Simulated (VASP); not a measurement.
# YIn in VASP: further runs

Runs on YIn. Level: PBE. Tasks: single point.

All numbers are computed with VASP 6.6.1; they aren't measurements. Logs are shortened: lines on timing, memory, paths and dates and some standing lists are left out, and cuts for length are marked.

## Step 1: The structure

The cell holds a slab with vacuum, 10 atoms: a = 4.195 Å, b = 5.010 Å, c = 22.020 Å, α = 90.00°, β = 90.00°, γ = 90.00°.

## Step 2: Single point, PBE

INCAR reads:

```
SYSTEM = YIn
  PREC = Accurate
  ENCUT = 280
  EDIFF = 1E-7
  ISMEAR = 1
  SIGMA = 0.1
  LREAL = .FALSE.
  LASPH = .TRUE.
  NELM = 120
  ALGO = Normal
  ISIF = 2
  LWAVE = .FALSE.
  LCHARG = .FALSE.
  LDIPOL = .TRUE.
  IDIPOL = 3
  DIPOL = 0.5 0.5 0.500
  GGA = PE
  NBANDS = 78
  LVHAR = .TRUE.
  LVACPOTAV = .TRUE.
```

KPOINTS reads:

```
Automatic mesh
0
G
  5 4 1
  0 0 0
```

POSCAR reads:

```
YIn
1.0
    4.1949607700      0.0000000000      0.0000000000
    0.0000000000      5.0097596401      0.0000000000
    0.0000000000      0.0000000000     22.0195192801
Y In
5 5
Direct
    0.0000000000      0.5000000000      0.2724855127
    0.0000000000      0.0000000000      0.3862427563
    0.0000000000      0.5000000000      0.5000000000
    0.0000000000      0.0000000000      0.6137572437
    0.0000000000      0.5000000000      0.7275144873
    0.5000000000      0.0000000000      0.2724855127
    0.5000000000      0.5000000000      0.3862427563
    0.5000000000      0.0000000000      0.5000000000
    0.5000000000      0.5000000000      0.6137572437
    0.5000000000      0.0000000000      0.7275144873
```

Potentials or basis: VASP PAW PBE potentials, release 64 (Y_sv, In_d).

Started as:

```console
> cat potpaw_PBE.64/Y_sv/POTCAR potpaw_PBE.64/In_d/POTCAR > POTCAR
> mpirun -np 1 vasp_std > vasp.out
```

OUTCAR:

```text
SYSTEM = YIn
   PREC = Accurate
   ENCUT = 280
   EDIFF = 1E-7
   ISMEAR = 1
   LREAL = .FALSE.
   LASPH = .TRUE.
   NELM = 120
   ISIF = 2
   GGA = PE

 Found      9 irreducible k-points:

 Following reciprocal coordinates:
            Coordinates               Weight
  0.000000  0.000000  0.000000      1.000000
  0.200000  0.000000  0.000000      2.000000
  0.400000  0.000000  0.000000      2.000000
  0.000000  0.250000  0.000000      2.000000
  0.200000  0.250000  0.000000      4.000000
  0.400000  0.250000  0.000000      4.000000
   k-points           NKPTS =      9   k-points in BZ     NKDIM =      9   number of bands    NBANDS=     78
   number of dos      NEDOS =    301   number of ions     NIONS =     10
   total plane-waves  NPLWV =  80640
   dimension x,y,z NGX =    24 NGY =   28 NGZ =  120
   dimension x,y,z NGXF=    48 NGYF=   56 NGZF=  240
   ions per type =               5   5
   NGX,Y,Z   is equivalent  to a cutoff of   9.51,  9.29,  9.06 a.u.
   NGXF,Y,Z  is equivalent  to a cutoff of  19.02, 18.58, 18.12 a.u.
 SYSTEM =  YIn
   PREC   = accura    normal or accurate (medium, high low for compatibility)
   ISTART =      0    job   : 0-new  1-cont  2-samecut
   ICHARG =      2    charge: 1-file 2-atom 10-const
   ISPIN  =      1    spin polarized calculation?
   LNONCOLLINEAR =      F non collinear calculations
   LSORBIT =      F    spin-orbit coupling
   LASPH  =      T    aspherical Exc in radial PAW
   ENCUT  =  280.0 eV  20.58 Ry    4.54 a.u.   5.72  6.84 30.04*2*pi/ulx,y,z
   NELM   =    120;   NELMIN=  2; NELMDL= -5     # of ELM steps
   EDIFF  = 0.1E-06   stopping-criterion for ELM
   LREAL  =      F    real-space projection
   EDIFFG = 0.1E-05   stopping-criterion for IOM
   NSW    =      0    number of steps for IOM
   IBRION =     -1    ionic relax: 0-MD 1-quasi-New 2-CG
   NFREE  =      0    steps in history (QN), initial steepest desc. (CG)
   ISIF   =      2    stress and relaxation
   ISYM   =      2    0-nonsym 1-usesym 2-fastsym
   POTIM  = 0.5000    time-step for ionic-motion
   TEBEG  =    0.0;   TEEND  =   0.0 temperature during run
   PSTRESS=    0.0 pullay stress
   NELECT =     120.0000    total number of electrons
   NUPDOWN=      -1.0000    fix difference up-down
   EMIN   =  10.00;   EMAX   =-10.00  energy-range for DOS
   EFERMI =   0.00;   METHOD = LEGACY
   ISMEAR =     1;   SIGMA  =   0.10  broadening in eV -4-tet -1-fermi 0-gaus
   EFERMI_NEDOS =   21; number of points for ismear=-14 and -15
   IALGO  =     38    algorithm
   IMIX   =      4    mixing-type and parameters
     AMIX     =   0.40;   BMIX     =  1.00
     AMIX_MAG =   1.60;   BMIX_MAG =  1.00
  volume/ion in A,a.u.               =      46.28       312.28
  Fermi-wavevector in a.u.,A,eV,Ry     =   1.043961  1.972801 14.828378  1.089855
  Thomas-Fermi vector in A             =   2.178693
   LORBIT       =      0    0 simple, 1 ext, 2 COOP (PROOUT), +10 PAW based schemes
   GGA     = PE    functional components
   LHFCALC =     F    Hartree Fock is set to
   AEXX    =    0.0000 exact exchange contribution
   IVDW    =     0    specifies the selected vdW correction
   LEPSILON=     F    determine dielectric tensor
   LRPA    =     F    only Hartree local field effects (RPA)
 non-spin polarized calculation
 Methfessel and Paxton  Order N= 1 SIGMA  =   0.10
  energy-cutoff  :      280.00
  volume of cell :      462.76
 maximum number of plane-waves:      4960
 NGX is ok and might be reduce to    24
   NGX = 11   NGY = 13   NGZ = 61

 number of electron     120.0000212 magnetization

 dipolmoment           0.000000      0.000000      0.000000 electrons x Angstroem

 Free energy of the ion-electron system (eV)
  ---------------------------------------------------
  ext. energy  EPLUGINS =         0.00000000
  ---------------------------------------------------
  free energy    TOTEN  =       -47.69906921 eV

  energy without entropy =      -47.70116222  energy(sigma->0) =      -47.69976688

 E-fermi :   1.9484     XC(G=0):  -6.6777

 val. band max:        1.9317427273   @ k =   0.0000   0.5000   0.0000
 cond. band min:       1.9733591456   @ k =   0.0000   0.2500   0.0000
 fundamental gap:      0.0416164183
 Fermi energy:         1.9484271540

 k-point     1 :       0.0000    0.0000    0.0000
  band No.  band energies     occupation
      1     -41.5019      2.00000
      2     -41.5019      2.00000
      3     -40.9383      2.00000
      4     -40.8917      2.00000
      5     -40.8847      2.00000
      6     -21.6006      2.00000
[... 64 lines left out ...]
     71       3.6721     -0.00000
     72       3.7180     -0.00000

 k-point     2 :       0.2000    0.0000    0.0000
  band No.  band energies     occupation
      1     -41.5010      2.00000
      2     -41.5010      2.00000
      3     -40.9373      2.00000
      4     -40.8907      2.00000
      5     -40.8838      2.00000
      6     -21.5987      2.00000
[... 64 lines left out ...]
     71       3.6996     -0.00000
     72       3.9506      0.00000

 k-point     3 :       0.4000    0.0000    0.0000
  band No.  band energies     occupation
      1     -41.4995      2.00000
      2     -41.4995      2.00000
      3     -40.9356      2.00000
      4     -40.8891      2.00000
      5     -40.8822      2.00000
      6     -21.5954      2.00000
[... 64 lines left out ...]
     71       4.2160      0.00000
     72       4.3871      0.00000

 k-point     4 :       0.0000    0.2500    0.0000
  band No.  band energies     occupation
      1     -41.5016      2.00000
      2     -41.5016      2.00000
      3     -40.9349      2.00000
      4     -40.8917      2.00000
      5     -40.8880      2.00000
      6     -21.6034      2.00000
[... 64 lines left out ...]
     71       3.8473     -0.00000
     72       3.9659      0.00000

 k-point     5 :       0.2000    0.2500    0.0000
  band No.  band energies     occupation
      1     -41.5008      2.00000
      2     -41.5008      2.00000
      3     -40.9340      2.00000
      4     -40.8907      2.00000
      5     -40.8870      2.00000
      6     -21.6012      2.00000
[... 64 lines left out ...]
     71       3.9423     -0.00000
     72       4.0160      0.00000

 k-point     6 :       0.4000    0.2500    0.0000
  band No.  band energies     occupation
      1     -41.4993      2.00000
      2     -41.4993      2.00000
      3     -40.9324      2.00000
      4     -40.8892      2.00000
      5     -40.8855      2.00000
      6     -21.5977      2.00000
[... 64 lines left out ...]
     71       4.2011      0.00000
     72       4.3044      0.00000

 [... further k-points ...]

 [bands above 72 left out]

------------------------ aborting loop because EDIFF is reached ----------------------------------------

  FORCE on cell =-STRESS in cart. coord.  units (eV):
  Direction    XX          YY          ZZ          XY          YZ          ZX
  --------------------------------------------------------------------------------------
  -------------------------------------------------------------------------------------
  Total       -1.2154231     -3.6622045      0.5224616      0.0000000      0.0000000      0.0000000
  in kB       -4.2080940    -12.6794539      1.8088907      0.0000000      0.0000000      0.0000000
  external PRESSURE =      -5.0262190 kB  Pullay stress =       0.0000000 kB

 VOLUME and BASIS-vectors are now :
 -----------------------------------------------------------------------------
  energy-cutoff  :      280.00
  volume of cell :      462.76
      direct lattice vectors                 reciprocal lattice vectors
     4.194960770  0.000000000  0.000000000     0.238381252  0.000000000  0.000000000
     0.000000000  5.009759640  0.000000000     0.000000000  0.199610375  0.000000000
     0.000000000  0.000000000 22.019519280     0.000000000  0.000000000  0.045414252

 POSITION                                       TOTAL-FORCE (eV/Angst)
 -----------------------------------------------------------------------------------
      0.00000      2.50488      6.00000        -0.000000     -0.000000     -0.137590
      0.00000      0.00000      8.50488         0.000000      0.000000      0.198839
      0.00000      2.50488     11.00976         0.000000      0.000000      0.000000
      0.00000      0.00000     13.51464        -0.000000      0.000000     -0.198839
      0.00000      2.50488     16.01952         0.000000      0.000000      0.137590
      2.09748      0.00000      6.00000         0.000000     -0.000000     -0.009648
      2.09748      2.50488      8.50488         0.000000      0.000000     -0.092518
      2.09748      0.00000     11.00976         0.000000      0.000000      0.000000
      2.09748      2.50488     13.51464         0.000000      0.000000      0.092518
      2.09748      0.00000     16.01952         0.000000      0.000000      0.009648
 -----------------------------------------------------------------------------------
    total drift:                                0.000000      0.000000      0.000000

  FREE ENERGIE OF THE ION-ELECTRON SYSTEM (eV)
  ---------------------------------------------------
  free  energy   TOTEN  =       -47.6990692079 eV

  energy  without entropy=      -47.7011622182  energy(sigma->0) =      -47.69976688

 vacuum level on the upper side and lower side of the slab         5.478         5.478
```

Wall time 3.7 min (1 thread of Intel Xeon Platinum 8488C (Sapphire Rapids), shared host); peak memory 0.31 GiB.

The run converged, but some of its settings lie outside the range that counts as converged, so its numbers aren't taken as properties of the slab.

Results:

- Free energy: -47.6991 eV
- Largest force: 0.199 eV/Å
- Band gap on the k mesh: none (metal or under the smearing width)
- Work function of the upper face: 3.53 eV
- Work function of the lower face: 3.53 eV

Caveat: the cutoff is under 1.25 times the usual one of these potentials, so pressure, stress and relaxed cells hold a basis-set (Pulay) error.

## Step 3: Single point, PBE

INCAR, as its differences from that of step 2:

```diff
@@ -2,3 +2,3 @@
   PREC = Accurate
-  ENCUT = 280
+  ENCUT = 460
   EDIFF = 1E-7
```

KPOINTS is that of step 2.

POSCAR is that of step 2.

Potentials or basis: VASP PAW PBE potentials, release 64 (Y_sv, In_d).

Started as:

```console
> cat potpaw_PBE.64/Y_sv/POTCAR potpaw_PBE.64/In_d/POTCAR > POTCAR
> mpirun -np 1 vasp_std > vasp.out
```

It took 9.1 min on 1 thread of Intel Xeon Platinum 8488C (Sapphire Rapids), shared host; peak memory 0.52 GiB.

The run converged, but some of its settings lie outside the range that counts as converged, so its numbers aren't taken as properties of the slab.

Results:

| Item | Value |
| --- | --- |
| Free energy | -47.7048 eV |
| Largest force | 0.198 eV/Å |
| Band gap on the k mesh | none (metal or under the smearing width) |
| Work function of the upper face | 3.53 eV |
| Work function of the lower face | 3.53 eV |
